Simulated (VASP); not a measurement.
# LuPd (P4/mmm) in VASP: further runs

LuPd is run at these levels: PBEsol; tasks: single point.

All numbers are computed with VASP 6.6.1; they aren't measurements. Logs are shortened: lines on timing, memory, paths and dates and some standing lists are left out, and cuts for length are marked.

### Step 1. The cell of the first run

It takes space group P4/mmm (No. 123, tetragonal). Conventional cell: a = 3.381 Å, b = 3.381 Å, c = 3.415 Å, α = 90.00°, β = 90.00°, γ = 90.00°. Within 3.9 Å of Lu (site symmetry 4/mmm) lie 8 Pd at 2.94 Å and 6 Lu at 3.38 to 3.42 Å. Pd (site symmetry 4/mmm) has 8 Lu at 2.94 Å and 6 Pd at 3.38 to 3.42 Å within 3.9 Å.

### Step 2. Single point, PBEsol (equal xx and yy strain of -1 %)

INCAR

```
SYSTEM = LuPd
ALGO = Normal ; EDIFF = 1E-6
ENCUT = 520 ; GGA = PS
ISIF = 2 ; ISMEAR = -1
LASPH = .True. ; LCHARG = .False.
LREAL = .False. ; LWAVE = .False.
NBANDS = 24 ; NELM = 100
PREC = Accurate ; SIGMA = 0.05
```

KPOINTS

```
k-points
0
Gamma
  10 10 10
  0 0 0
```

POSCAR

```
LuPd
1.0
    3.3808500000      0.0000000000      0.0000000000
    0.0000000000      3.3808500000      0.0000000000
    0.0000000000      0.0000000000      3.4150000000
Lu Pd
1 1
Direct
    0.0000000000      0.0000000000      0.0000000000
    0.5000000000      0.5000000000      0.5000000000
```

Potentials or basis: VASP PAW PBE potentials, release 64 (Lu, Pd).

Command:

```sh
> cat potpaw_PBE.64/Lu/POTCAR potpaw_PBE.64/Pd/POTCAR > POTCAR
> mpirun -np 1 vasp_std > vasp.out
```

OUTCAR:

```text
SYSTEM = LuPd
   EDIFF = 1E-6
   ENCUT = 520
   GGA = PS
   ISIF = 2
   ISMEAR = -1
   LASPH = .True.
   LREAL = .False.
   NELM = 100
   PREC = Accurate

 ion  position               nearest neighbor table
   1  0.000  0.000  0.000-   2 2.94   2 2.94   2 2.94   2 2.94   2 2.94   2 2.94   2 2.94   2 2.94

   2  0.500  0.500  0.500-   1 2.94   1 2.94   1 2.94   1 2.94   1 2.94   1 2.94   1 2.94   1 2.94

  LATTYP: Found a simple tetragonal cell.
 ALAT       =     3.3808500000
 C/A-ratio  =     1.0101010101

  Lattice vectors:

 A1 = (   3.3808500000,   0.0000000000,   0.0000000000)
 A2 = (   0.0000000000,   3.3808500000,   0.0000000000)
 A3 = (   0.0000000000,   0.0000000000,   3.4150000000)

Analysis of symmetry for initial positions (statically):
=====================================================================
 Subroutine PRICEL returns:
 Original cell was already a primitive cell.

 Routine SETGRP: Setting up the symmetry group for a
 simple tetragonal supercell.

 Subroutine GETGRP returns: Found 16 space group operations
 (whereof 16 operations were pure point group operations)
 out of a pool of 16 trial point group operations.

The static configuration has the point symmetry D_4h.

Analysis of symmetry for dynamics (positions and initial velocities):
=====================================================================
 Subroutine PRICEL returns:
 Original cell was already a primitive cell.

 Routine SETGRP: Setting up the symmetry group for a
 simple tetragonal supercell.

 Subroutine GETGRP returns: Found 16 space group operations
 (whereof 16 operations were pure point group operations)
 out of a pool of 16 trial point group operations.

The dynamic configuration has the point symmetry D_4h.

 Subroutine INISYM returns: Found 16 space group operations
 (whereof 16 operations are pure point group operations),
 and found     1 'primitive' translations

----------------------------------------------------------------------------------------

                                     Primitive cell

  volume of cell :      39.0340

  direct lattice vectors                    reciprocal lattice vectors
     3.380850000  0.000000000  0.000000000     0.295783605  0.000000000  0.000000000
     0.000000000  3.380850000  0.000000000     0.000000000  0.295783605  0.000000000
     0.000000000  0.000000000  3.415000000     0.000000000  0.000000000  0.292825769

  length of vectors
     3.380850000  3.380850000  3.415000000     0.295783605  0.295783605  0.292825769

  position of ions in fractional coordinates (direct lattice)
     0.000000000  0.000000000  0.000000000
     0.500000000  0.500000000  0.500000000

  ion indices of the primitive-cell ions
   primitive index   ion index
                 1           1
                 2           2

----------------------------------------------------------------------------------------

 KPOINTS: k-points

Automatic generation of k-mesh.
 Grid dimensions read from file:
 generate k-points for:   10   10   10

 Generating k-lattice:

  Cartesian coordinates                     Fractional coordinates (reciprocal lattice)
     0.029578360  0.000000000  0.000000000     0.100000000  0.000000000  0.000000000
     0.000000000  0.029578360  0.000000000     0.000000000  0.100000000  0.000000000
     0.000000000  0.000000000  0.029282577     0.000000000  0.000000000  0.100000000

  Length of vectors
     0.029578360  0.029578360  0.029282577

  Shift w.r.t. Gamma in fractional coordinates (k-lattice)
     0.000000000  0.000000000  0.000000000

 Subroutine IBZKPT returns following result:
 ===========================================

 Found    126 irreducible k-points:

 Following reciprocal coordinates:
            Coordinates               Weight
  0.000000  0.000000  0.000000      1.000000
  0.100000  0.000000  0.000000      4.000000
  0.200000  0.000000  0.000000      4.000000
  0.300000  0.000000  0.000000      4.000000
  0.400000  0.000000  0.000000      4.000000
  0.500000  0.000000  0.000000      2.000000
[... 16 lines left out ...]
  0.100000  0.000000  0.100000      8.000000
  0.200000  0.000000  0.100000      8.000000
 [... further k-points ...]
   k-points           NKPTS =    126   k-points in BZ     NKDIM =    126   number of bands    NBANDS=     24
   number of dos      NEDOS =    301   number of ions     NIONS =      2
   total plane-waves  NPLWV =  21952
   dimension x,y,z NGX =    28 NGY =   28 NGZ =   28
   dimension x,y,z NGXF=    56 NGYF=   56 NGZF=   56
   ions per type =               1   1
   NGX,Y,Z   is equivalent  to a cutoff of  13.77, 13.77, 13.63 a.u.
   NGXF,Y,Z  is equivalent  to a cutoff of  27.54, 27.54, 27.26 a.u.
 SYSTEM =  LuPd
   PREC   = accura    normal or accurate (medium, high low for compatibility)
   ISTART =      0    job   : 0-new  1-cont  2-samecut
   ICHARG =      2    charge: 1-file 2-atom 10-const
   ISPIN  =      1    spin polarized calculation?
   LNONCOLLINEAR =      F non collinear calculations
   LSORBIT =      F    spin-orbit coupling
   LASPH  =      T    aspherical Exc in radial PAW
   ENCUT  =  520.0 eV  38.22 Ry    6.18 a.u.   6.29  6.29  6.35*2*pi/ulx,y,z
   NELM   =    100;   NELMIN=  2; NELMDL= -5     # of ELM steps
   EDIFF  = 0.1E-05   stopping-criterion for ELM
   LREAL  =      F    real-space projection
   EDIFFG = 0.1E-04   stopping-criterion for IOM
   NSW    =      0    number of steps for IOM
   IBRION =     -1    ionic relax: 0-MD 1-quasi-New 2-CG
   NFREE  =      0    steps in history (QN), initial steepest desc. (CG)
   ISIF   =      2    stress and relaxation
   ISYM   =      2    0-nonsym 1-usesym 2-fastsym
   POTIM  = 0.5000    time-step for ionic-motion
   TEBEG  =    0.0;   TEEND  =   0.0 temperature during run
   PSTRESS=    0.0 pullay stress
   NELECT =      35.0000    total number of electrons
   NUPDOWN=      -1.0000    fix difference up-down
   EMIN   =  10.00;   EMAX   =-10.00  energy-range for DOS
   EFERMI =   0.00;   METHOD = LEGACY
   ISMEAR =    -1;   SIGMA  =   0.05  broadening in eV -4-tet -1-fermi 0-gaus
   EFERMI_NEDOS =   21; number of points for ismear=-14 and -15
   IALGO  =     38    algorithm
   IMIX   =      4    mixing-type and parameters
     AMIX     =   0.40;   BMIX     =  1.00
     AMIX_MAG =   1.60;   BMIX_MAG =  1.00
  volume/ion in A,a.u.               =      19.52       131.71
  Fermi-wavevector in a.u.,A,eV,Ry     =   1.578641  2.983199 33.907174  2.492107
  Thomas-Fermi vector in A             =   2.679141
   LORBIT       =      0    0 simple, 1 ext, 2 COOP (PROOUT), +10 PAW based schemes
   GGA     = PS    functional components
   LHFCALC =     F    Hartree Fock is set to
   AEXX    =    0.0000 exact exchange contribution
   IVDW    =     0    specifies the selected vdW correction
   LEPSILON=     F    determine dielectric tensor
   LRPA    =     F    only Hartree local field effects (RPA)
 non-spin polarized calculation
  energy-cutoff  :      520.00
  volume of cell :       39.03
 maximum number of plane-waves:      1072
 NGX is ok and might be reduce to    28
   NGX = 13   NGY = 13   NGZ = 13

 number of electron      35.0000019 magnetization

 Free energy of the ion-electron system (eV)
  ---------------------------------------------------
  ext. energy  EPLUGINS =         0.00000000
  ---------------------------------------------------
  free energy    TOTEN  =       -12.70171300 eV

  energy without entropy =      -12.68723120  energy(sigma->0) =      -12.69447210

 E-fermi :   5.8769     XC(G=0): -12.3409

 val. band max:        5.8706491294   @ k =   0.4000   0.0000   0.3000
 cond. band min:       5.8909913775   @ k =   0.5000   0.5000   0.2000
 fundamental gap:      0.0203422481
 Fermi energy:         5.8769421807

 k-point     1 :       0.0000    0.0000    0.0000
  band No.  band energies     occupation
      1     -50.3373      2.00000
      2     -20.8925      2.00000
      3     -20.8817      2.00000
      4     -20.8817      2.00000
      5      -1.3677      2.00000
      6       0.9570      2.00000
[... 16 lines left out ...]
     23      13.0359      0.00000
     24      13.2875      0.00000

 k-point     2 :       0.1000    0.0000    0.0000
  band No.  band energies     occupation
      1     -50.3360      2.00000
      2     -20.9170      2.00000
      3     -20.8902      2.00000
      4     -20.8795      2.00000
      5      -1.1772      2.00000
      6       0.9089      2.00000
[... 16 lines left out ...]
     23      12.6957      0.00000
     24      14.1306      0.00000

 k-point     3 :       0.2000    0.0000    0.0000
  band No.  band energies     occupation
      1     -50.3325      2.00000
      2     -21.0082      2.00000
      3     -20.8843      2.00000
      4     -20.8735      2.00000
      5      -0.6302      2.00000
      6       0.8435      2.00000
[... 16 lines left out ...]
     23      11.7857      0.00000
     24      15.7598      0.00000

 k-point     4 :       0.3000    0.0000    0.0000
  band No.  band energies     occupation
      1     -50.3281      2.00000
      2     -21.1186      2.00000
      3     -20.8770      2.00000
      4     -20.8662      2.00000
      5       0.1975      2.00000
      6       0.8002      2.00000
[... 16 lines left out ...]
     23      11.6638      0.00000
     24      17.4782      0.00000

 k-point     5 :       0.4000    0.0000    0.0000
  band No.  band energies     occupation
      1     -50.3245      2.00000
      2     -21.2061      2.00000
      3     -20.8710      2.00000
      4     -20.8603      2.00000
      5       0.7768      2.00000
      6       0.8982      2.00000
[... 16 lines left out ...]
     23      12.3115      0.00000
     24      18.4946      0.00000

 k-point     6 :       0.5000    0.0000    0.0000
  band No.  band energies     occupation
      1     -50.3232      2.00000
      2     -21.2391      2.00000
      3     -20.8687      2.00000
      4     -20.8580      2.00000
      5       0.7695      2.00000
      6       0.9016      2.00000
[... 16 lines left out ...]
     23      12.7849      0.00000
     24      18.3628      0.00000
[... 379 lines left out ...]
 k-point    21 :       0.5000    0.5000    0.0000
  band No.  band energies     occupation
      1     -50.3103      2.00000
      2     -21.1810      2.00000
      3     -21.1810      2.00000
      4     -20.8330      2.00000
      5       0.9248      2.00000
      6       0.9248      2.00000
[... 16 lines left out ...]
     23      12.9109      0.00000
     24      14.6124      0.00000

 k-point    22 :       0.0000    0.0000    0.1000
  band No.  band energies     occupation
      1     -50.3361      2.00000
      2     -20.9248      2.00000
      3     -20.8798      2.00000
      4     -20.8798      2.00000
      5      -1.1812      2.00000
      6       0.9077      2.00000
[... 16 lines left out ...]
     23      12.4855      0.00000
     24      14.3029      0.00000

 k-point    23 :       0.1000    0.0000    0.1000
  band No.  band energies     occupation
      1     -50.3348      2.00000
      2     -20.9234      2.00000
      3     -20.9136      2.00000
      4     -20.8774      2.00000
      5      -0.9967      2.00000
      6       0.8973      2.00000
[... 16 lines left out ...]
     23      13.1115      0.00000
     24      13.9854      0.00000

 k-point    24 :       0.2000    0.0000    0.1000
  band No.  band energies     occupation
      1     -50.3313      2.00000
      2     -21.0054      2.00000
      3     -20.9151      2.00000
      4     -20.8712      2.00000
      5      -0.4703      2.00000
      6       0.8522      2.00000
[... 16 lines left out ...]
     23      12.4085      0.00000
     24      15.0987      0.00000

 [... further k-points ...]
[... 5 lines left out ...]
  --------------------------------------------------------------------------------------
  -------------------------------------------------------------------------------------
  Total        0.0591429      0.0591429     -0.0102810      0.0000000      0.0000000     -0.0000000
  in kB        2.4275651      2.4275651     -0.4219913      0.0000000      0.0000000     -0.0000000
  external PRESSURE =       1.4777129 kB  Pullay stress =       0.0000000 kB

 VOLUME and BASIS-vectors are now :
 -----------------------------------------------------------------------------
  energy-cutoff  :      520.00
  volume of cell :       39.03
      direct lattice vectors                 reciprocal lattice vectors
     3.380850000  0.000000000  0.000000000     0.295783605  0.000000000  0.000000000
     0.000000000  3.380850000  0.000000000     0.000000000  0.295783605  0.000000000
     0.000000000  0.000000000  3.415000000     0.000000000  0.000000000  0.292825769

 POSITION                                       TOTAL-FORCE (eV/Angst)
 -----------------------------------------------------------------------------------
      0.00000      0.00000      0.00000         0.000000      0.000000      0.000000
      1.69043      1.69043      1.70750         0.000000      0.000000      0.000000
 -----------------------------------------------------------------------------------
    total drift:                                0.000000      0.000000      0.000000

  FREE ENERGIE OF THE ION-ELECTRON SYSTEM (eV)
  ---------------------------------------------------
  free  energy   TOTEN  =       -12.7017130031 eV

  energy  without entropy=      -12.6872312024  energy(sigma->0) =      -12.69447210
```

Run time: 3.5 min. Hardware: 1 thread of Oxide Virtual Turin-like, shared host; peak memory 0.23 GiB.

What came out:

| Quantity | Value |
| --- | --- |
| Free energy | -12.7017 eV |
| Pressure | 0.1 GPa |
| Band gap on the k mesh | zero (an odd number of electrons rules out a gap without spin polarisation) |

Caveat: the cell differs from its parent crystal (equal xx and yy strain of -1 %); the PAW data sets were made with another functional, which shifts forces and pressure a little; spin-orbit coupling is left out, which moves the levels of the heavy elements.

### Step 3. Single point, PBEsol (equal xx and yy strain of +1 %)

INCAR

```
SYSTEM = LuPd
PREC = Accurate ; ENCUT = 520
EDIFF = 1E-7 ; ISMEAR = -1
SIGMA = 0.05 ; LREAL = .False.
LASPH = .True. ; NELM = 100
ALGO = Normal ; ISIF = 2
LWAVE = .False. ; LCHARG = .False.
GGA = PS ; NBANDS = 24
```

KPOINTS

```
Automatic mesh
0
Gamma
  10 10 10
  0 0 0
```

POSCAR

```
LuPd
1.0
    3.4491500000      0.0000000000      0.0000000000
    0.0000000000      3.4491500000      0.0000000000
    0.0000000000      0.0000000000      3.4150000000
Lu Pd
1 1
Direct
    0.0000000000      0.0000000000      0.0000000000
    0.5000000000      0.5000000000      0.5000000000
```

Potentials or basis: VASP PAW PBE potentials, release 64 (Lu, Pd).

Command:

```sh
> cat potpaw_PBE.64/Lu/POTCAR potpaw_PBE.64/Pd/POTCAR > POTCAR
> mpirun -np 1 vasp_std > vasp.out
```

OUTCAR:

```text
SYSTEM = LuPd
   PREC = Accurate
   ENCUT = 520
   EDIFF = 1E-7
   ISMEAR = -1
   LREAL = .False.
   LASPH = .True.
   NELM = 100
   ISIF = 2
   GGA = PS

 ion  position               nearest neighbor table
   1  0.000  0.000  0.000-   2 2.98   2 2.98   2 2.98   2 2.98   2 2.98   2 2.98   2 2.98   2 2.98

   2  0.500  0.500  0.500-   1 2.98   1 2.98   1 2.98   1 2.98   1 2.98   1 2.98   1 2.98   1 2.98

  LATTYP: Found a simple tetragonal cell.
 ALAT       =     3.4491500000
 C/A-ratio  =     0.9900990099

  Lattice vectors:

 A1 = (   3.4491500000,   0.0000000000,   0.0000000000)
 A2 = (   0.0000000000,   3.4491500000,   0.0000000000)
 A3 = (   0.0000000000,   0.0000000000,   3.4150000000)

Analysis of symmetry for initial positions (statically):
=====================================================================
 Subroutine PRICEL returns:
 Original cell was already a primitive cell.

 Routine SETGRP: Setting up the symmetry group for a
 simple tetragonal supercell.

 Subroutine GETGRP returns: Found 16 space group operations
 (whereof 16 operations were pure point group operations)
 out of a pool of 16 trial point group operations.

[... 155 lines left out ...]
  ---------------------------------------------------
  ext. energy  EPLUGINS =         0.00000000
  ---------------------------------------------------
  free energy    TOTEN  =       -12.68332931 eV

  energy without entropy =      -12.66832008  energy(sigma->0) =      -12.67582470

 E-fermi :   5.5161     XC(G=0): -12.1130

 val. band max:        5.4988541805   @ k =   0.4000   0.3000   0.1000
 cond. band min:       5.5223819029   @ k =   0.5000   0.2000   0.5000
 fundamental gap:      0.0235277224
 Fermi energy:         5.5160791706

 k-point     1 :       0.0000    0.0000    0.0000
  band No.  band energies     occupation
      1     -50.7834      2.00000
      2     -21.3355      2.00000
      3     -21.3355      2.00000
      4     -21.3262      2.00000
      5      -1.5399      2.00000
      6       0.5293      2.00000
[... 637 lines left out ...]
     23      11.7831      0.00000
     24      14.5487      0.00000

 [... further k-points ...]
[... 5 lines left out ...]
  --------------------------------------------------------------------------------------
  -------------------------------------------------------------------------------------
  Total       -1.0220459     -1.0220459     -0.9415514      0.0000000      0.0000000     -0.0000000
  in kB      -40.3056663    -40.3056663    -37.1312662      0.0000000      0.0000000     -0.0000000
  external PRESSURE =     -39.2475329 kB  Pullay stress =       0.0000000 kB

 VOLUME and BASIS-vectors are now :
 -----------------------------------------------------------------------------
  energy-cutoff  :      520.00
  volume of cell :       40.63
      direct lattice vectors                 reciprocal lattice vectors
     3.449150000  0.000000000  0.000000000     0.289926504  0.000000000  0.000000000
     0.000000000  3.449150000  0.000000000     0.000000000  0.289926504  0.000000000
     0.000000000  0.000000000  3.415000000     0.000000000  0.000000000  0.292825769

 POSITION                                       TOTAL-FORCE (eV/Angst)
 -----------------------------------------------------------------------------------
      0.00000      0.00000      0.00000         0.000000      0.000000      0.000000
      1.72457      1.72457      1.70750         0.000000      0.000000      0.000000
 -----------------------------------------------------------------------------------
    total drift:                               -0.000000      0.000000      0.000000

  FREE ENERGIE OF THE ION-ELECTRON SYSTEM (eV)
  ---------------------------------------------------
  free  energy   TOTEN  =       -12.6833293133 eV

  energy  without entropy=      -12.6683200817  energy(sigma->0) =      -12.67582470
```

stdout:

```text
POSCAR found type information on POSCAR LuPd
 POSCAR found :  2 types and       2 ions
 scaLAPACK will be used
 -----------------------------------------------------------------------------
|                                                                             |
|                                                                             |
|     You enforced a specific xc type in the INCAR file but a different       |
|     I HOPE YOU KNOW WHAT YOU ARE DOING!                                     |
|                                                                             |
 -----------------------------------------------------------------------------

 LDA part: xc-table for (Slater+PW92), standard interpolation
 POSCAR, INCAR and KPOINTS ok, starting setup
 FFT: planning ... GRIDC
 FFT: planning ... GRID_SOFT
 FFT: planning ... GRID
 WAVECAR not read
 entering main loop
```

Wall time 5.3 min (1 thread of Oxide Virtual Turin-like, shared host); peak memory 0.24 GiB.

Results:

| Property | Result |
| --- | --- |
| Free energy | -12.6833 eV |
| Pressure | -3.9 GPa |
| Band gap on the k mesh | zero (an odd number of electrons rules out a gap without spin polarisation) |

Caveat: the cell differs from its parent crystal (equal xx and yy strain of +1 %); the cell stands under tension; the PAW data sets were made with another functional, which shifts forces and pressure a little; spin-orbit coupling is left out, which moves the levels of the heavy elements.

The gap in the log of VASP goes by the Fermi energy; the results here count the filled bands.